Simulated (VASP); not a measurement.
# KF (Pm-3m) in VASP: further runs

One crystal, KF, is run at these levels: PBE; tasks: single point.

Everything below comes from runs of VASP 6.6.1. Logs are shortened: lines on timing, memory, paths and dates and some standing lists are left out, and cuts for length are marked.

## Step 1: Starting point

Symmetry: Pm-3m, No. 221, cubic system. Conventional cell: a = 3.259 Å, b = 3.259 Å, c = 3.259 Å, α = 90.00°, β = 90.00°, γ = 90.00°. K (site symmetry m-3m) has 8 F at 2.82 Å as nearest neighbours. F (site symmetry m-3m) is surrounded by 8 K at 2.82 Å.

The cell comes from a database or a generator and needn't be the stable form of this composition.

## Step 2: Single point, PBE

Contents of INCAR:

```
SYSTEM = KF
PREC = Accurate ; ENCUT = 520
EDIFF = 1E-6 ; ISMEAR = 0
SIGMA = 0.01 ; LREAL = .FALSE.
LASPH = .TRUE. ; NELM = 80
ALGO = Normal ; ISIF = 2
LWAVE = .FALSE. ; LCHARG = .TRUE.
GGA = PE ; LELF = .TRUE.
LVHAR = .TRUE. ; NBANDS = 15
```

Contents of KPOINTS:

```
Automatic mesh
0
G
  7 7 7
  0 0 0
```

Contents of POSCAR:

```
KF
1.0
    3.2589550000      0.0000000000      0.0000000000
    0.0000000000      3.2589550000      0.0000000000
    0.0000000000      0.0000000000      3.2589550000
K F
1 1
Direct
    0.0000000000      0.0000000000      0.0000000000
    0.5000000000      0.5000000000      0.5000000000
```

Potentials or basis: VASP PAW PBE potentials, release 64 (K_sv, F).

Run with:

```sh
> cat potpaw_PBE.64/K_sv/POTCAR potpaw_PBE.64/F/POTCAR > POTCAR
> mpirun -np 1 vasp_std > vasp.out
```

OUTCAR:

```text
SYSTEM = KF
   PREC = Accurate
   ENCUT = 520
   EDIFF = 1E-6
   ISMEAR = 0
   LREAL = .FALSE.
   LASPH = .TRUE.
   NELM = 80
   ISIF = 2
   GGA = PE

 ion  position               nearest neighbor table
   1  0.000  0.000  0.000-   2 2.82   2 2.82   2 2.82   2 2.82   2 2.82   2 2.82   2 2.82   2 2.82

   2  0.500  0.500  0.500-   1 2.82   1 2.82   1 2.82   1 2.82   1 2.82   1 2.82   1 2.82   1 2.82

  LATTYP: Found a simple cubic cell.
 ALAT       =     3.2589550000

  Lattice vectors:

 A1 = (   3.2589550000,   0.0000000000,   0.0000000000)
 A2 = (   0.0000000000,   3.2589550000,   0.0000000000)
 A3 = (   0.0000000000,   0.0000000000,   3.2589550000)

Analysis of symmetry for initial positions (statically):
=====================================================================
 Subroutine PRICEL returns:
 Original cell was already a primitive cell.

 Routine SETGRP: Setting up the symmetry group for a
 simple cubic supercell.

 Subroutine GETGRP returns: Found 48 space group operations
 (whereof 48 operations were pure point group operations)
 out of a pool of 48 trial point group operations.

The static configuration has the point symmetry O_h .

Analysis of symmetry for dynamics (positions and initial velocities):
=====================================================================
 Subroutine PRICEL returns:
 Original cell was already a primitive cell.

 Routine SETGRP: Setting up the symmetry group for a
 simple cubic supercell.

 Subroutine GETGRP returns: Found 48 space group operations
 (whereof 48 operations were pure point group operations)
 out of a pool of 48 trial point group operations.

The dynamic configuration has the point symmetry O_h .

 Subroutine INISYM returns: Found 48 space group operations
 (whereof 48 operations are pure point group operations),
 and found     1 'primitive' translations

----------------------------------------------------------------------------------------

                                     Primitive cell

  volume of cell :      34.6127

  direct lattice vectors                    reciprocal lattice vectors
     3.258955000  0.000000000  0.000000000     0.306846827  0.000000000  0.000000000
     0.000000000  3.258955000  0.000000000     0.000000000  0.306846827  0.000000000
     0.000000000  0.000000000  3.258955000     0.000000000  0.000000000  0.306846827

  length of vectors
     3.258955000  3.258955000  3.258955000     0.306846827  0.306846827  0.306846827

  position of ions in fractional coordinates (direct lattice)
     0.000000000  0.000000000  0.000000000
     0.500000000  0.500000000  0.500000000

  ion indices of the primitive-cell ions
   primitive index   ion index
                 1           1
                 2           2

----------------------------------------------------------------------------------------

 KPOINTS: Automatic mesh

Automatic generation of k-mesh.
 Grid dimensions read from file:
 generate k-points for:    7    7    7

 Generating k-lattice:

  Cartesian coordinates                     Fractional coordinates (reciprocal lattice)
     0.043835261  0.000000000  0.000000000     0.142857143  0.000000000  0.000000000
     0.000000000  0.043835261  0.000000000     0.000000000  0.142857143  0.000000000
     0.000000000  0.000000000  0.043835261     0.000000000  0.000000000  0.142857143

  Length of vectors
     0.043835261  0.043835261  0.043835261

  Shift w.r.t. Gamma in fractional coordinates (k-lattice)
     0.000000000  0.000000000  0.000000000

 Subroutine IBZKPT returns following result:
 ===========================================

 Found     20 irreducible k-points:

 Following reciprocal coordinates:
            Coordinates               Weight
  0.000000  0.000000  0.000000      1.000000
  0.142857  0.000000  0.000000      6.000000
  0.285714  0.000000  0.000000      6.000000
  0.428571  0.000000  0.000000      6.000000
  0.142857  0.142857  0.000000     12.000000
  0.285714  0.142857  0.000000     24.000000
[... 12 lines left out ...]
  0.428571  0.428571  0.285714     24.000000
  0.428571  0.428571  0.428571      8.000000
   k-points           NKPTS =     20   k-points in BZ     NKDIM =     20   number of bands    NBANDS=     15
   number of dos      NEDOS =    301   number of ions     NIONS =      2
   total plane-waves  NPLWV =  13824
   dimension x,y,z NGX =    24 NGY =   24 NGZ =   24
   dimension x,y,z NGXF=    48 NGYF=   48 NGZF=   48
   ions per type =               1   1
   NGX,Y,Z   is equivalent  to a cutoff of  12.24, 12.24, 12.24 a.u.
   NGXF,Y,Z  is equivalent  to a cutoff of  24.49, 24.49, 24.49 a.u.
 SYSTEM =  KF
   PREC   = accura    normal or accurate (medium, high low for compatibility)
   ISTART =      0    job   : 0-new  1-cont  2-samecut
   ICHARG =      2    charge: 1-file 2-atom 10-const
   ISPIN  =      1    spin polarized calculation?
   LNONCOLLINEAR =      F non collinear calculations
   LSORBIT =      F    spin-orbit coupling
   LASPH  =      T    aspherical Exc in radial PAW
   ENCUT  =  520.0 eV  38.22 Ry    6.18 a.u.   6.06  6.06  6.06*2*pi/ulx,y,z
   NELM   =     80;   NELMIN=  2; NELMDL= -5     # of ELM steps
   EDIFF  = 0.1E-05   stopping-criterion for ELM
   LREAL  =      F    real-space projection
   EDIFFG = 0.1E-04   stopping-criterion for IOM
   NSW    =      0    number of steps for IOM
   IBRION =     -1    ionic relax: 0-MD 1-quasi-New 2-CG
   NFREE  =      0    steps in history (QN), initial steepest desc. (CG)
   ISIF   =      2    stress and relaxation
   ISYM   =      2    0-nonsym 1-usesym 2-fastsym
   POTIM  = 0.5000    time-step for ionic-motion
   TEBEG  =    0.0;   TEEND  =   0.0 temperature during run
   PSTRESS=    0.0 pullay stress
   NELECT =      16.0000    total number of electrons
   NUPDOWN=      -1.0000    fix difference up-down
   EMIN   =  10.00;   EMAX   =-10.00  energy-range for DOS
   EFERMI =   0.00;   METHOD = LEGACY
   ISMEAR =     0;   SIGMA  =   0.01  broadening in eV -4-tet -1-fermi 0-gaus
   EFERMI_NEDOS =   21; number of points for ismear=-14 and -15
   IALGO  =     38    algorithm
   IMIX   =      4    mixing-type and parameters
     AMIX     =   0.40;   BMIX     =  1.00
     AMIX_MAG =   1.60;   BMIX_MAG =  1.00
  volume/ion in A,a.u.               =      17.31       116.79
  Fermi-wavevector in a.u.,A,eV,Ry     =   1.265814  2.392041 21.800402  1.602284
  Thomas-Fermi vector in A             =   2.399047
   LORBIT       =      0    0 simple, 1 ext, 2 COOP (PROOUT), +10 PAW based schemes
   GGA     = PE    functional components
   LHFCALC =     F    Hartree Fock is set to
   AEXX    =    0.0000 exact exchange contribution
   IVDW    =     0    specifies the selected vdW correction
   LEPSILON=     F    determine dielectric tensor
   LRPA    =     F    only Hartree local field effects (RPA)
 non-spin polarized calculation
 Gauss-broadening in eV      SIGMA  =   0.01
  energy-cutoff  :      520.00
  volume of cell :       34.61
 maximum number of plane-waves:       941
   NGX = 13   NGY = 13   NGZ = 13

 number of electron      15.9999992 magnetization

 Free energy of the ion-electron system (eV)
  ---------------------------------------------------
  ext. energy  EPLUGINS =         0.00000000
  ---------------------------------------------------
  free energy    TOTEN  =        -8.09360102 eV

  energy without entropy =       -8.09360102  energy(sigma->0) =       -8.09360102

 E-fermi :  -1.8883     XC(G=0):  -9.0242

 val. band max:       -2.0511477781   @ k =   0.4286   0.4286   0.0000
 cond. band min:       4.2205663089   @ k =   0.0000   0.0000   0.0000
 fundamental gap:      6.2717140870
 Fermi energy:        -1.8882730920

 k-point     1 :       0.0000    0.0000    0.0000
  band No.  band energies     occupation
      1     -29.0575      2.00000
      2     -20.9349      2.00000
      3     -12.0892      2.00000
      4     -12.0892      2.00000
      5     -12.0892      2.00000
      6      -2.0877      2.00000
      7      -2.0877      2.00000
      8      -2.0877      2.00000
      9       4.2206      0.00000
     10       6.2533      0.00000
     11       6.2533      0.00000
     12      11.7795      0.00000
     13      11.7795      0.00000
     14      11.7795      0.00000
     15      18.8671      0.00000

 k-point     2 :       0.1429    0.0000    0.0000
  band No.  band energies     occupation
      1     -29.0344      2.00000
      2     -20.9396      2.00000
      3     -12.2250      2.00000
      4     -12.0688      2.00000
      5     -12.0688      2.00000
      6      -2.3452      2.00000
      7      -2.1074      2.00000
      8      -2.1074      2.00000
      9       4.7523      0.00000
     10       6.4085      0.00000
     11       6.7048      0.00000
     12      11.4470      0.00000
     13      11.4470      0.00000
     14      11.8406      0.00000
     15      17.4659      0.00000

 k-point     3 :       0.2857    0.0000    0.0000
  band No.  band energies     occupation
      1     -28.9818      2.00000
      2     -20.9512      2.00000
      3     -12.5141      2.00000
      4     -12.0226      2.00000
      5     -12.0226      2.00000
      6      -2.8502      2.00000
      7      -2.1532      2.00000
      8      -2.1532      2.00000
      9       5.9876      0.00000
     10       6.8024      0.00000
     11       7.7876      0.00000
     12      10.8295      0.00000
     13      10.8295      0.00000
     14      11.9829      0.00000
     15      15.7689      0.00000

 k-point     4 :       0.4286    0.0000    0.0000
  band No.  band energies     occupation
      1     -28.9388      2.00000
      2     -20.9624      2.00000
      3     -12.7315      2.00000
      4     -11.9849      2.00000
      5     -11.9849      2.00000
      6      -3.2043      2.00000
      7      -2.1918      2.00000
      8      -2.1918      2.00000
      9       7.1244      0.00000
     10       7.1823      0.00000
     11       8.7043      0.00000
     12      10.4214      0.00000
     13      10.4214      0.00000
     14      12.1028      0.00000
     15      14.7169      0.00000
[... 235 lines left out ...]
 k-point    18 :       0.4286    0.2857    0.2857
  band No.  band energies     occupation
      1     -28.8147      2.00000
      2     -20.8401      2.00000
      3     -12.7334      2.00000
      4     -12.4713      2.00000
      5     -12.4160      2.00000
      6      -2.8453      2.00000
      7      -2.7231      2.00000
      8      -2.4972      2.00000
      9       7.7343      0.00000
     10       8.8297      0.00000
     11       9.1997      0.00000
     12       9.4184      0.00000
     13       9.6604      0.00000
     14      11.8502      0.00000
     15      15.1334      0.00000

 k-point    19 :       0.4286    0.4286    0.2857
  band No.  band energies     occupation
      1     -28.7805      2.00000
      2     -20.8088      2.00000
      3     -12.7074      2.00000
      4     -12.7069      2.00000
      5     -12.3922      2.00000
      6      -2.8807      2.00000
      7      -2.8671      2.00000
      8      -2.6535      2.00000
      9       7.6847      0.00000
     10       8.8106      0.00000
     11       8.8452      0.00000
     12       9.4627      0.00000
     13      11.7502      0.00000
     14      12.2206      0.00000
     15      14.6463      0.00000

 k-point    20 :       0.4286    0.4286    0.4286
  band No.  band energies     occupation
      1     -28.7473      2.00000
      2     -20.7815      2.00000
      3     -12.6562      2.00000
      4     -12.6407      2.00000
      5     -12.6407      2.00000
      6      -3.0041      2.00000
      7      -3.0041      2.00000
      8      -2.9399      2.00000
      9       8.2223      0.00000
     10       8.4779      0.00000
     11       8.4779      0.00000
     12      11.8407      0.00000
     13      11.8407      0.00000
     14      12.4694      0.00000
     15      14.8481      0.00000

------------------------ aborting loop because EDIFF is reached ----------------------------------------

  FORCE on cell =-STRESS in cart. coord.  units (eV):
  Direction    XX          YY          ZZ          XY          YZ          ZX
  --------------------------------------------------------------------------------------
  -------------------------------------------------------------------------------------
  Total       -0.0025900     -0.0025900     -0.0025900      0.0000000     -0.0000000     -0.0000000
  in kB       -0.1198880     -0.1198880     -0.1198880      0.0000000     -0.0000000     -0.0000000
  external PRESSURE =      -0.1198880 kB  Pullay stress =       0.0000000 kB

 VOLUME and BASIS-vectors are now :
 -----------------------------------------------------------------------------
  energy-cutoff  :      520.00
  volume of cell :       34.61
      direct lattice vectors                 reciprocal lattice vectors
     3.258955000  0.000000000  0.000000000     0.306846827  0.000000000  0.000000000
     0.000000000  3.258955000  0.000000000     0.000000000  0.306846827  0.000000000
     0.000000000  0.000000000  3.258955000     0.000000000  0.000000000  0.306846827

 POSITION                                       TOTAL-FORCE (eV/Angst)
 -----------------------------------------------------------------------------------
      0.00000      0.00000      0.00000         0.000000      0.000000      0.000000
      1.62948      1.62948      1.62948         0.000000      0.000000      0.000000
 -----------------------------------------------------------------------------------
    total drift:                                0.000000      0.000000     -0.000000

  FREE ENERGIE OF THE ION-ELECTRON SYSTEM (eV)
  ---------------------------------------------------
  free  energy   TOTEN  =        -8.0936010187 eV

  energy  without entropy=       -8.0936010187  energy(sigma->0) =       -8.09360102
```

It took 4.9 s on 1 thread of Intel Xeon 6975P-C (Granite Rapids), shared host; peak memory 0.13 GiB.

Results:

| Property | Result |
| --- | --- |
| Free energy | -8.0936 eV |
| Pressure | 0.0 GPa |
| Band gap on the k mesh | 6.27 eV, indirect (least direct gap 6.31 eV) |

Levels at points of the mesh, in eV from the valence-band top:
```tsv
k point	band 6	band 7	band 8	band 9	band 10	band 11
(0.00, 0.00, 0.00)	-0.04	-0.04	-0.04	6.27	8.30	8.30
```

Caveat: an odd mesh through Γ misses points on the zone boundary, where band edges often lie.

## Step 3: Single point, PBE

This run uses another cell than the first one, of 16.62 Å³/atom, 0.960 times its volume.

Contents of INCAR:

```
SYSTEM = KF
  ALGO = Normal
  EDIFF = 1E-6
  ENCUT = 520
  GGA = PE
  ISIF = 2
  ISMEAR = 0
  LASPH = .TRUE.
  LCHARG = .FALSE.
  LREAL = .FALSE.
  LWAVE = .FALSE.
  NBANDS = 15
  NELM = 60
  PREC = Accurate
  SIGMA = 0.01
```

Contents of KPOINTS:

```
k-points
0
G
  7 7 7
  0 0 0
```

Contents of POSCAR:

```
KF
1.0
    3.1937759000      0.0000000000      0.0000000000
    0.0000000000      3.1937759000      0.0000000000
    0.0000000000      0.0000000000      3.2589550000
K F
1 1
Direct
    0.0000000000      0.0000000000      0.0000000000
    0.5000000000      0.5000000000      0.5000000000
```

Potentials or basis: VASP PAW PBE potentials, release 64 (K_sv, F).

Run with:

```sh
> cat potpaw_PBE.64/K_sv/POTCAR potpaw_PBE.64/F/POTCAR > POTCAR
> mpirun -np 1 vasp_std > vasp.out
```

OUTCAR:

```text
SYSTEM = KF
   EDIFF = 1E-6
   ENCUT = 520
   GGA = PE
   ISIF = 2
   ISMEAR = 0
   LASPH = .TRUE.
   LREAL = .FALSE.
   NELM = 60
   PREC = Accurate

 ion  position               nearest neighbor table
   1  0.000  0.000  0.000-   2 2.78   2 2.78   2 2.78   2 2.78   2 2.78   2 2.78   2 2.78   2 2.78

   2  0.500  0.500  0.500-   1 2.78   1 2.78   1 2.78   1 2.78   1 2.78   1 2.78   1 2.78   1 2.78

  LATTYP: Found a simple tetragonal cell.
 ALAT       =     3.1937759000
 C/A-ratio  =     1.0204081633

  Lattice vectors:

[... 622 lines left out ...]

  FORCE on cell =-STRESS in cart. coord.  units (eV):
  Direction    XX          YY          ZZ          XY          YZ          ZX
  --------------------------------------------------------------------------------------
  -------------------------------------------------------------------------------------
  Total        0.4326148      0.4326148      0.0592479      0.0000000      0.0000000      0.0000000
  in kB       20.8508965     20.8508965      2.8555945      0.0000000      0.0000000      0.0000000
  external PRESSURE =      14.8524625 kB  Pullay stress =       0.0000000 kB

 VOLUME and BASIS-vectors are now :
 -----------------------------------------------------------------------------
  energy-cutoff  :      520.00
  volume of cell :       33.24
      direct lattice vectors                 reciprocal lattice vectors
     3.193775900  0.000000000  0.000000000     0.313109007  0.000000000  0.000000000
     0.000000000  3.193775900  0.000000000     0.000000000  0.313109007  0.000000000
     0.000000000  0.000000000  3.258955000     0.000000000  0.000000000  0.306846827

 POSITION                                       TOTAL-FORCE (eV/Angst)
 -----------------------------------------------------------------------------------
      0.00000      0.00000      0.00000         0.000000      0.000000      0.000000
      1.59689      1.59689      1.62948         0.000000      0.000000      0.000000
 -----------------------------------------------------------------------------------
    total drift:                                0.000000      0.000000     -0.000000

  FREE ENERGIE OF THE ION-ELECTRON SYSTEM (eV)
  ---------------------------------------------------
  free  energy   TOTEN  =        -8.0830523370 eV

  energy  without entropy=       -8.0830523370  energy(sigma->0) =       -8.08305234
```

OSZICAR:

```text
N       E                     dE             d eps       ncg     rms          rms(c)
DAV:   1     0.108430240533E+03    0.10843E+03   -0.83506E+03  1207   0.105E+03
DAV:   2    -0.509424630690E+01   -0.11352E+03   -0.10474E+03  1544   0.289E+02
DAV:   3    -0.918027116517E+01   -0.40860E+01   -0.40693E+01  1554   0.484E+01
DAV:   4    -0.928900957659E+01   -0.10874E+00   -0.10872E+00  1602   0.753E+00
DAV:   5    -0.929155294753E+01   -0.25434E-02   -0.25433E-02  1691   0.951E-01    0.599E+00
DAV:   6    -0.815065577454E+01    0.11409E+01   -0.27337E+00  1319   0.137E+01    0.398E+00
DAV:   7    -0.810597011363E+01    0.44686E-01   -0.62834E-02  1515   0.227E+00    0.210E+00
DAV:   8    -0.808218372789E+01    0.23786E-01   -0.40288E-02  1459   0.209E+00    0.285E-01
DAV:   9    -0.808283715124E+01   -0.65342E-03   -0.26403E-03  1470   0.510E-01    0.110E-01
DAV:  10    -0.808302290237E+01   -0.18575E-03   -0.35830E-04  1421   0.189E-01    0.798E-02
DAV:  11    -0.808305557018E+01   -0.32668E-04   -0.42321E-05  1445   0.704E-02    0.178E-02
DAV:  12    -0.808305233454E+01    0.32356E-05   -0.59620E-06  1455   0.291E-02    0.305E-03
DAV:  13    -0.808305233703E+01   -0.24959E-08   -0.74258E-07  1071   0.866E-03
   1 F= -.80830523E+01 E0= -.80830523E+01  d E =-.418231-133
```

Wall time 7.7 s (1 thread of Intel Xeon 6975P-C (Granite Rapids), shared host); peak memory 0.14 GiB.

What came out:

* Free energy: -8.0831 eV
* Pressure: 1.5 GPa
* Band gap on the k mesh: 6.53 eV, indirect (least direct gap 6.56 eV)

Caveat: an odd mesh through Γ misses points on the zone boundary, where band edges often lie.
